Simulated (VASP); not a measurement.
# FeB4 (Pnnm) in VASP: further runs, part 2 of 2

VASP 6.6.1. The steps go on from the part before.

### 3 Single point, r2SCAN (6.68 Å³/atom)

This run uses another cell than the first one, of 6.68 Å³/atom.

File POSCAR:

```
FeB4
1.0
    4.3897992442      0.0000000000      0.0000000000
    0.0000000000      5.1867326806      0.0000000000
    0.0000000000      0.0000000000      2.9325527936
Fe B
2 8
Direct
    0.0000000000      0.0000000000      0.0000000000
    0.5000000000      0.5000000000      0.5000000000
    0.2498964078      0.3113659726      0.0000000000
    0.7501035922      0.6886340274      0.0000000000
    0.7498964078      0.1886340274      0.5000000000
    0.2501035922      0.8113659726      0.5000000000
    0.3381192827      0.1251845648      0.5000000000
    0.6618807173      0.8748154352      0.5000000000
    0.8381192827      0.3748154352      0.0000000000
    0.1618807173      0.6251845648      0.0000000000
```

File INCAR.step1:

```
PREC = Accurate ; ENCUT = 660
ISMEAR = 0 ; SIGMA = 0.1
LREAL = F ; LASPH = T
NELM = 120 ; NBANDS = 31
GGA = PE ; ALGO = Normal
EDIFF = 1E-5 ; LWAVE = T
LCHARG = F ; GGA_COMPAT = F
```

File INCAR.step2:

```
PREC = Accurate ; ENCUT = 660
EDIFF = 1E-6 ; ISMEAR = 0
SIGMA = 0.1 ; LREAL = F
LASPH = T ; NELM = 120
ALGO = Normal ; ISIF = 2
LWAVE = F ; LCHARG = F
METAGGA = R2SCAN ; LMIXTAU = T
NBANDS = 31 ; ISTART = 1
GGA_COMPAT = F
```

File KPOINTS:

```
regular mesh
0
Gamma
  8 8 12
```

Potentials or basis: VASP PAW PBE potentials, release 64 (Fe, B).

The run is started by

```bash
> cat potpaw_PBE.64/Fe/POTCAR potpaw_PBE.64/B/POTCAR > POTCAR
> cp INCAR.step1 INCAR
> mpirun -np 1 vasp_std > vasp.out
> cp INCAR.step2 INCAR
> mpirun -np 1 vasp_std > vasp.out
```

OUTCAR:

```text
PREC = Accurate
   ENCUT = 660
   EDIFF = 1E-6
   ISMEAR = 0
   LREAL = F
   LASPH = T
   NELM = 120
   ISIF = 2
   METAGGA = R2SCAN
   ISTART = 1

 ion  position               nearest neighbor table
   1  0.000  0.000  0.000-   3 1.95   4 1.95   9 2.07  10 2.07   5 2.08   6 2.08   5 2.08   6 2.08
                             7 2.19   8 2.19   7 2.19   8 2.19
   2  0.500  0.500  0.500-   5 1.95   6 1.95   7 2.07   8 2.07   3 2.08   4 2.08   3 2.08   4 2.08
                             9 2.19  10 2.19   9 2.19  10 2.19
   3  0.250  0.311  0.000-  10 1.67   7 1.80   7 1.80   9 1.84   1 1.95   2 2.08   2 2.08
   4  0.750  0.689  0.000-   9 1.67   8 1.80   8 1.80  10 1.84   1 1.95   2 2.08   2 2.08
   5  0.750  0.189  0.500-   8 1.67   9 1.80   9 1.80   7 1.84   2 1.95   1 2.08   1 2.08
   6  0.250  0.811  0.500-   7 1.67  10 1.80  10 1.80   8 1.84   2 1.95   1 2.08   1 2.08
   7  0.338  0.125  0.500-   6 1.67   3 1.80   3 1.80   5 1.84   8 1.93   2 2.07   1 2.19   1 2.19

   8  0.662  0.875  0.500-   5 1.67   4 1.80   4 1.80   6 1.84   7 1.93   2 2.07   1 2.19   1 2.19

   9  0.838  0.375  0.000-   4 1.67   5 1.80   5 1.80   3 1.84  10 1.93   1 2.07   2 2.19   2 2.19

  10  0.162  0.625  0.000-   3 1.67   6 1.80   6 1.80   4 1.84   9 1.93   1 2.07   2 2.19   2 2.19

  LATTYP: Found a simple orthorhombic cell.
 ALAT       =     2.9325527936
 B/A-ratio  =     1.4969207899
 C/A-ratio  =     1.7686749551

  Lattice vectors:

 A1 = (   0.0000000000,   0.0000000000,   2.9325527936)
 A2 = (   4.3897992442,   0.0000000000,   0.0000000000)
 A3 = (   0.0000000000,   5.1867326806,   0.0000000000)

Analysis of symmetry for initial positions (statically):
=====================================================================
 Subroutine PRICEL returns:
 Original cell was already a primitive cell.

 Routine SETGRP: Setting up the symmetry group for a
 simple orthorhombic supercell.

 Subroutine GETGRP returns: Found  8 space group operations
 (whereof  4 operations were pure point group operations)
 out of a pool of  8 trial point group operations.

The static configuration has the point symmetry C_2h.
[... 161 lines left out ...]
   LRPA    =     F    only Hartree local field effects (RPA)
 non-spin polarized calculation
 Gauss-broadening in eV      SIGMA  =   0.10
  energy-cutoff  :      660.00
  volume of cell :       66.77
 maximum number of plane-waves:      2600
 NGX is ok and might be reduce to    40
   NGX = 19   NGY = 21   NGZ = 13

 number of electron      40.0000003 magnetization

 Free energy of the ion-electron system (eV)
  ---------------------------------------------------
  ext. energy  EPLUGINS =         0.00000000
  ---------------------------------------------------
  free energy    TOTEN  =       -88.13794266 eV

  energy without entropy =      -88.12322881  energy(sigma->0) =      -88.13058574

 E-fermi :   9.0421     XC(G=0): -14.0536

 val. band max:        9.0416527366   @ k =   0.3750   0.3750   0.4167
 cond. band min:       9.0487209681   @ k =   0.1250   0.0000   0.3333
 fundamental gap:      0.0070682315
 Fermi energy:         9.0421277992

 k-point     1 :       0.0000    0.0000    0.0000
  band No.  band energies     occupation
      1      -8.3855      2.00000
      2      -4.3064      2.00000
      3      -3.8470      2.00000
      4      -1.7881      2.00000
      5      -1.1725      2.00000
      6      -0.0191      2.00000
[... 805 lines left out ...]
     30      16.0687      0.00000
     31      17.6356      0.00000

 [... further k-points ...]

------------------------ aborting loop because EDIFF is reached ----------------------------------------

  FORCE on cell =-STRESS in cart. coord.  units (eV):
  Direction    XX          YY          ZZ          XY          YZ          ZX
  --------------------------------------------------------------------------------------
  -------------------------------------------------------------------------------------
  Total        8.3735980      8.5373858      8.4563666     -0.0000000      0.0000000      0.0000000
  in kB      200.9270109    204.8571504    202.9130689     -0.0000000      0.0000000      0.0000000
  external PRESSURE =     202.8990767 kB  Pullay stress =       0.0000000 kB

 VOLUME and BASIS-vectors are now :
 -----------------------------------------------------------------------------
  energy-cutoff  :      660.00
  volume of cell :       66.77
      direct lattice vectors                 reciprocal lattice vectors
     4.389799244  0.000000000  0.000000000     0.227800850  0.000000000  0.000000000
     0.000000000  5.186732681  0.000000000     0.000000000  0.192799603  0.000000000
     0.000000000  0.000000000  2.932552794     0.000000000  0.000000000  0.340999829

 POSITION                                       TOTAL-FORCE (eV/Angst)
 -----------------------------------------------------------------------------------
      0.00000      0.00000      0.00000         0.000000      0.000000      0.000000
      2.19490      2.59337      1.46628         0.000000      0.000000      0.000000
      1.09700      1.61497      0.00000         0.005607      0.008696      0.000000
      3.29280      3.57176      0.00000        -0.005607     -0.008696      0.000000
      3.29189      0.97839      1.46628         0.005607     -0.008696      0.000000
      1.09790      4.20834      1.46628        -0.005607      0.008696      0.000000
      1.48428      0.64930      1.46628         0.019888     -0.007363      0.000000
      2.90552      4.53743      1.46628        -0.019888      0.007363      0.000000
      3.67918      1.94407      0.00000         0.019888      0.007363      0.000000
      0.71062      3.24267      0.00000        -0.019888     -0.007363      0.000000
 -----------------------------------------------------------------------------------
    total drift:                                0.000000      0.000000     -0.000000

  FREE ENERGIE OF THE ION-ELECTRON SYSTEM (eV)
  ---------------------------------------------------
  free  energy   TOTEN  =       -88.1379426616 eV

  energy  without entropy=      -88.1232288100  energy(sigma->0) =      -88.13058574
```

OUTCAR.step1:

```text
PREC = Accurate
   ENCUT = 660
   ISMEAR = 0
   LREAL = F
[... 1078 lines left out ...]
      1.48428      0.64930      1.46628         0.091615      0.001400      0.000000
      2.90552      4.53743      1.46628        -0.091615     -0.001400      0.000000
      3.67918      1.94407      0.00000         0.091615     -0.001400      0.000000
      0.71062      3.24267      0.00000        -0.091615      0.001400      0.000000
 -----------------------------------------------------------------------------------
    total drift:                                0.000000      0.000000     -0.000000

  FREE ENERGIE OF THE ION-ELECTRON SYSTEM (eV)
  ---------------------------------------------------
  free  energy   TOTEN  =       -71.5199736125 eV

  energy  without entropy=      -71.5031106123  energy(sigma->0) =      -71.51154211
```

OSZICAR.step1:

```text
N       E                     dE             d eps       ncg     rms          rms(c)
DAV:   1     0.309572603223E+03    0.30957E+03   -0.20695E+04 10938   0.169E+03
DAV:   2    -0.487755129855E+02   -0.35835E+03   -0.33520E+03 10934   0.374E+02
DAV:   3    -0.832404522134E+02   -0.34465E+02   -0.32184E+02 13535   0.119E+02
DAV:   4    -0.849729609183E+02   -0.17325E+01   -0.17072E+01 14575   0.251E+01
DAV:   5    -0.850232111087E+02   -0.50250E-01   -0.50169E-01 14037   0.385E+00    0.442E+01
DAV:   6    -0.113234694959E+03   -0.28211E+02   -0.28340E+02 15573   0.223E+02    0.772E+01
DAV:   7    -0.713204823685E+02    0.41914E+02   -0.88010E+01 14038   0.190E+02    0.104E+01
DAV:   8    -0.717532242833E+02   -0.43274E+00   -0.18320E+01 16799   0.383E+01    0.532E+00
DAV:   9    -0.715789781372E+02    0.17425E+00   -0.92194E-01 17185   0.156E+01    0.388E+00
DAV:  10    -0.715244795911E+02    0.54499E-01   -0.87490E-02 17125   0.515E+00    0.168E+00
DAV:  11    -0.715201976450E+02    0.42819E-02   -0.11742E-02 17451   0.126E+00    0.724E-01
DAV:  12    -0.715200582853E+02    0.13936E-03   -0.89392E-04 16554   0.235E-01    0.379E-01
DAV:  13    -0.715199734021E+02    0.84883E-04   -0.17948E-04 17236   0.206E-01    0.857E-02
DAV:  14    -0.715199736125E+02   -0.21040E-06   -0.20813E-05  9526   0.345E-02
   1 F= -.71519974E+02 E0= -.71511542E+02  d E =-.168630E-01
```

Wall time 14 min (1 thread of Intel Xeon 6975P-C (Granite Rapids), shared host); peak memory 0.53 GiB.

Results:

* Free energy: -88.1379 eV
* Pressure: 20.3 GPa
* Largest force: 0.021 eV/Å
* Band gap on the k mesh: zero (bands 20 and 21 overlap by 0.81 eV)

Forces in eV/Å, atoms in the order of the input:
```
Fe   0.000  0.000  0.000
Fe   0.000  0.000  0.000
B    0.006  0.009  0.000
B   -0.006 -0.009  0.000
B    0.006 -0.009  0.000
B   -0.006  0.009  0.000
B    0.020 -0.007  0.000
B   -0.020  0.007  0.000
B    0.020  0.007  0.000
B   -0.020 -0.007  0.000
```

Stress tensor (GPa, compression positive):
```
20.09  0.00  0.00
 0.00 20.49  0.00
 0.00  0.00 20.29
```

Caveat: the cell stands under pressure; the PAW data sets were made with another functional, which shifts forces and pressure a little; the run has no spin polarisation. Spin polarisation is off, so any magnetic state and its effect on volume and gap are missing.

### 4 Single point, r2SCAN (7.53 Å³/atom)

This run uses another cell than the first one, of 7.53 Å³/atom.

File POSCAR:

```
FeB4
1.0
    4.6242219145      0.0000000000      0.0000000000
    0.0000000000      5.3084859211      0.0000000000
    0.0000000000      0.0000000000      3.0672772846
Fe B
2 8
Direct
    0.0000000000      0.0000000000      0.0000000000
    0.5000000000      0.5000000000      0.5000000000
    0.2452323183      0.3144257029      0.0000000000
    0.7547676817      0.6855742971      0.0000000000
    0.7452323183      0.1855742971      0.5000000000
    0.2547676817      0.8144257029      0.5000000000
    0.3351545832      0.1296682004      0.5000000000
    0.6648454168      0.8703317996      0.5000000000
    0.8351545832      0.3703317996      0.0000000000
    0.1648454168      0.6296682004      0.0000000000
```

File INCAR.step1:

```
PREC = Accurate
ENCUT = 660
ISMEAR = 0
SIGMA = 0.1
LREAL = F
LASPH = T
NELM = 120
NBANDS = 31
GGA = PE
ALGO = Normal
EDIFF = 1E-5
LWAVE = T
LCHARG = F
GGA_COMPAT = F
```

File INCAR.step2:

```
PREC = Accurate
ENCUT = 660
EDIFF = 1E-6
ISMEAR = 0
SIGMA = 0.1
LREAL = F
LASPH = T
NELM = 120
ALGO = Normal
ISIF = 2
LWAVE = F
LCHARG = F
METAGGA = R2SCAN
LMIXTAU = T
NBANDS = 31
ISTART = 1
GGA_COMPAT = F
```

File KPOINTS:

```
Automatic mesh
0
Gamma
  8 8 12
```

Potentials or basis: VASP PAW PBE potentials, release 64 (Fe, B).

The run is started by

```bash
> cat potpaw_PBE.64/Fe/POTCAR potpaw_PBE.64/B/POTCAR > POTCAR
> cp INCAR.step1 INCAR
> mpirun -np 1 vasp_std > vasp.out
> cp INCAR.step2 INCAR
> mpirun -np 1 vasp_std > vasp.out
```

OUTCAR:

```text
PREC = Accurate
   ENCUT = 660
   EDIFF = 1E-6
   ISMEAR = 0
   LREAL = F
   LASPH = T
   NELM = 120
   ISIF = 2
   METAGGA = R2SCAN
   ISTART = 1

 ion  position               nearest neighbor table
   1  0.000  0.000  0.000-   3 2.02   4 2.02   9 2.11  10 2.11   5 2.17   6 2.17   5 2.17   6 2.17
                             7 2.29   8 2.29   7 2.29   8 2.29
   2  0.500  0.500  0.500-   5 2.02   6 2.02   7 2.11   8 2.11   3 2.17   4 2.17   3 2.17   4 2.17
                             9 2.29  10 2.29   9 2.29  10 2.29
   3  0.245  0.314  0.000-  10 1.71   7 1.87   7 1.87   9 1.92   1 2.02   2 2.17   2 2.17
   4  0.755  0.686  0.000-   9 1.71   8 1.87   8 1.87  10 1.92   1 2.02   2 2.17   2 2.17
[... 1047 lines left out ...]
  external PRESSURE =    -138.7759724 kB  Pullay stress =       0.0000000 kB

 VOLUME and BASIS-vectors are now :
 -----------------------------------------------------------------------------
  energy-cutoff  :      660.00
  volume of cell :       75.29
      direct lattice vectors                 reciprocal lattice vectors
     4.624221914  0.000000000  0.000000000     0.216252597  0.000000000  0.000000000
     0.000000000  5.308485921  0.000000000     0.000000000  0.188377631  0.000000000
     0.000000000  0.000000000  3.067277285     0.000000000  0.000000000  0.326022041

 POSITION                                       TOTAL-FORCE (eV/Angst)
 -----------------------------------------------------------------------------------
      0.00000      0.00000      0.00000        -0.000000      0.000000      0.000000
      2.31211      2.65424      1.53364        -0.000000      0.000000      0.000000
      1.13401      1.66912      0.00000        -0.001252      0.008753     -0.000000
      3.49021      3.63936      0.00000         0.001252     -0.008753      0.000000
      3.44612      0.98512      1.53364        -0.001252     -0.008753     -0.000000
      1.17810      4.32337      1.53364         0.001252      0.008753      0.000000
      1.54983      0.68834      1.53364         0.017320     -0.008969     -0.000000
      3.07439      4.62014      1.53364        -0.017320      0.008969      0.000000
      3.86194      1.96590      0.00000         0.017320      0.008969      0.000000
      0.76228      3.34258      0.00000        -0.017320     -0.008969      0.000000
 -----------------------------------------------------------------------------------
    total drift:                               -0.000000      0.000000     -0.000000

  FREE ENERGIE OF THE ION-ELECTRON SYSTEM (eV)
  ---------------------------------------------------
  free  energy   TOTEN  =       -88.2194034425 eV

  energy  without entropy=      -88.2022957164  energy(sigma->0) =      -88.21084958
```

OUTCAR.step1:

```text
PREC = Accurate
   ENCUT = 660
   ISMEAR = 0
   LREAL = F
[... 1078 lines left out ...]
      1.54983      0.68834      1.53364         0.063287      0.007652     -0.000000
      3.07439      4.62014      1.53364        -0.063287     -0.007652      0.000000
      3.86194      1.96590      0.00000         0.063287     -0.007652     -0.000000
      0.76228      3.34258      0.00000        -0.063287      0.007652      0.000000
 -----------------------------------------------------------------------------------
    total drift:                               -0.000000      0.000000     -0.000000

  FREE ENERGIE OF THE ION-ELECTRON SYSTEM (eV)
  ---------------------------------------------------
  free  energy   TOTEN  =       -71.7201949003 eV

  energy  without entropy=      -71.7009421974  energy(sigma->0) =      -71.71056855
```

OSZICAR.step1:

```text
N       E                     dE             d eps       ncg     rms          rms(c)
DAV:   1     0.296277878119E+03    0.29628E+03   -0.20334E+04 10866   0.164E+03
DAV:   2    -0.489980309813E+02   -0.34528E+03   -0.32397E+03 10941   0.360E+02
DAV:   3    -0.828826349205E+02   -0.33885E+02   -0.31666E+02 13871   0.115E+02
DAV:   4    -0.846148002532E+02   -0.17322E+01   -0.17078E+01 14730   0.247E+01
DAV:   5    -0.846626366311E+02   -0.47836E-01   -0.47786E-01 14564   0.375E+00    0.395E+01
DAV:   6    -0.122015097705E+03   -0.37352E+02   -0.31314E+02 15406   0.225E+02    0.901E+01
DAV:   7    -0.733709231290E+02    0.48644E+02   -0.83689E+01 14718   0.175E+02    0.155E+01
DAV:   8    -0.718491284937E+02    0.15218E+01   -0.22532E+01 16881   0.562E+01    0.521E+00
DAV:   9    -0.717462642336E+02    0.10286E+00   -0.12083E+00 17266   0.134E+01    0.299E+00
DAV:  10    -0.717265774705E+02    0.19687E-01   -0.45926E-02 16938   0.248E+00    0.179E+00
DAV:  11    -0.717202568203E+02    0.63207E-02   -0.10643E-02 17427   0.152E+00    0.760E-01
DAV:  12    -0.717203427083E+02   -0.85888E-04   -0.10824E-03 12764   0.230E-01    0.461E-01
DAV:  13    -0.717202012692E+02    0.14144E-03   -0.21177E-04 17418   0.194E-01    0.110E-01
DAV:  14    -0.717201949003E+02    0.63689E-05   -0.27228E-05 10544   0.381E-02
   1 F= -.71720195E+02 E0= -.71710569E+02  d E =-.192527E-01
```

Run time: 17 min. Hardware: 1 thread of Intel Xeon 6975P-C (Granite Rapids), shared host; peak memory 0.58 GiB.

What came out:

```yaml
Free_energy: -88.2194 eV
Pressure: -13.9 GPa
Largest_force: 0.020 eV/Å
Band_gap_on_the_k_mesh: zero (bands 20 and 21 overlap by 0.76 eV)
```

Forces on the atoms (eV/Å):
```
Fe   0.000  0.000  0.000
Fe   0.000  0.000  0.000
B   -0.001  0.009  0.000
B    0.001 -0.009  0.000
B   -0.001 -0.009  0.000
B    0.001  0.009  0.000
B    0.017 -0.009  0.000
B   -0.017  0.009  0.000
B    0.017  0.009  0.000
B   -0.017 -0.009  0.000
```

Caveat: the cell stands under tension; the PAW data sets were made with another functional, which shifts forces and pressure a little; the run has no spin polarisation. Spin polarisation is off, so any magnetic state and its effect on volume and gap are missing.

### 5 The runs side by side

| cell | gap on the mesh (eV) | pressure (GPa) | largest force (eV/Å) |
| --- | --- | --- | --- |
| a = 4.268, b = 5.119, c = 2.861 Å, 10 atoms, atomic positions A | none | 46.9 | 0.03 |
| a = 4.390, b = 5.187, c = 2.933 Å, 10 atoms, atomic positions B | none | 20.3 | 0.02 |
| a = 4.624, b = 5.308, c = 3.067 Å, 10 atoms, atomic positions C | none | -13.9 | 0.02 |

Alike in all rows: task single point; level r2SCAN; potentials or basis VASP PAW PBE potentials, release 64 (Fe, B); no spin polarisation; k mesh 8 × 8 × 12; cutoff (eV) 660; smearing gaussian 0.1 eV.

Caveats: the PAW data sets were made with another functional, which shifts forces and pressure a little; the run has no spin polarisation; the cell stands under pressure (at least some runs); the cell stands under tension (at least some runs).

Total energies depend on the potentials used, so only differences within one code and one set of settings carry meaning.
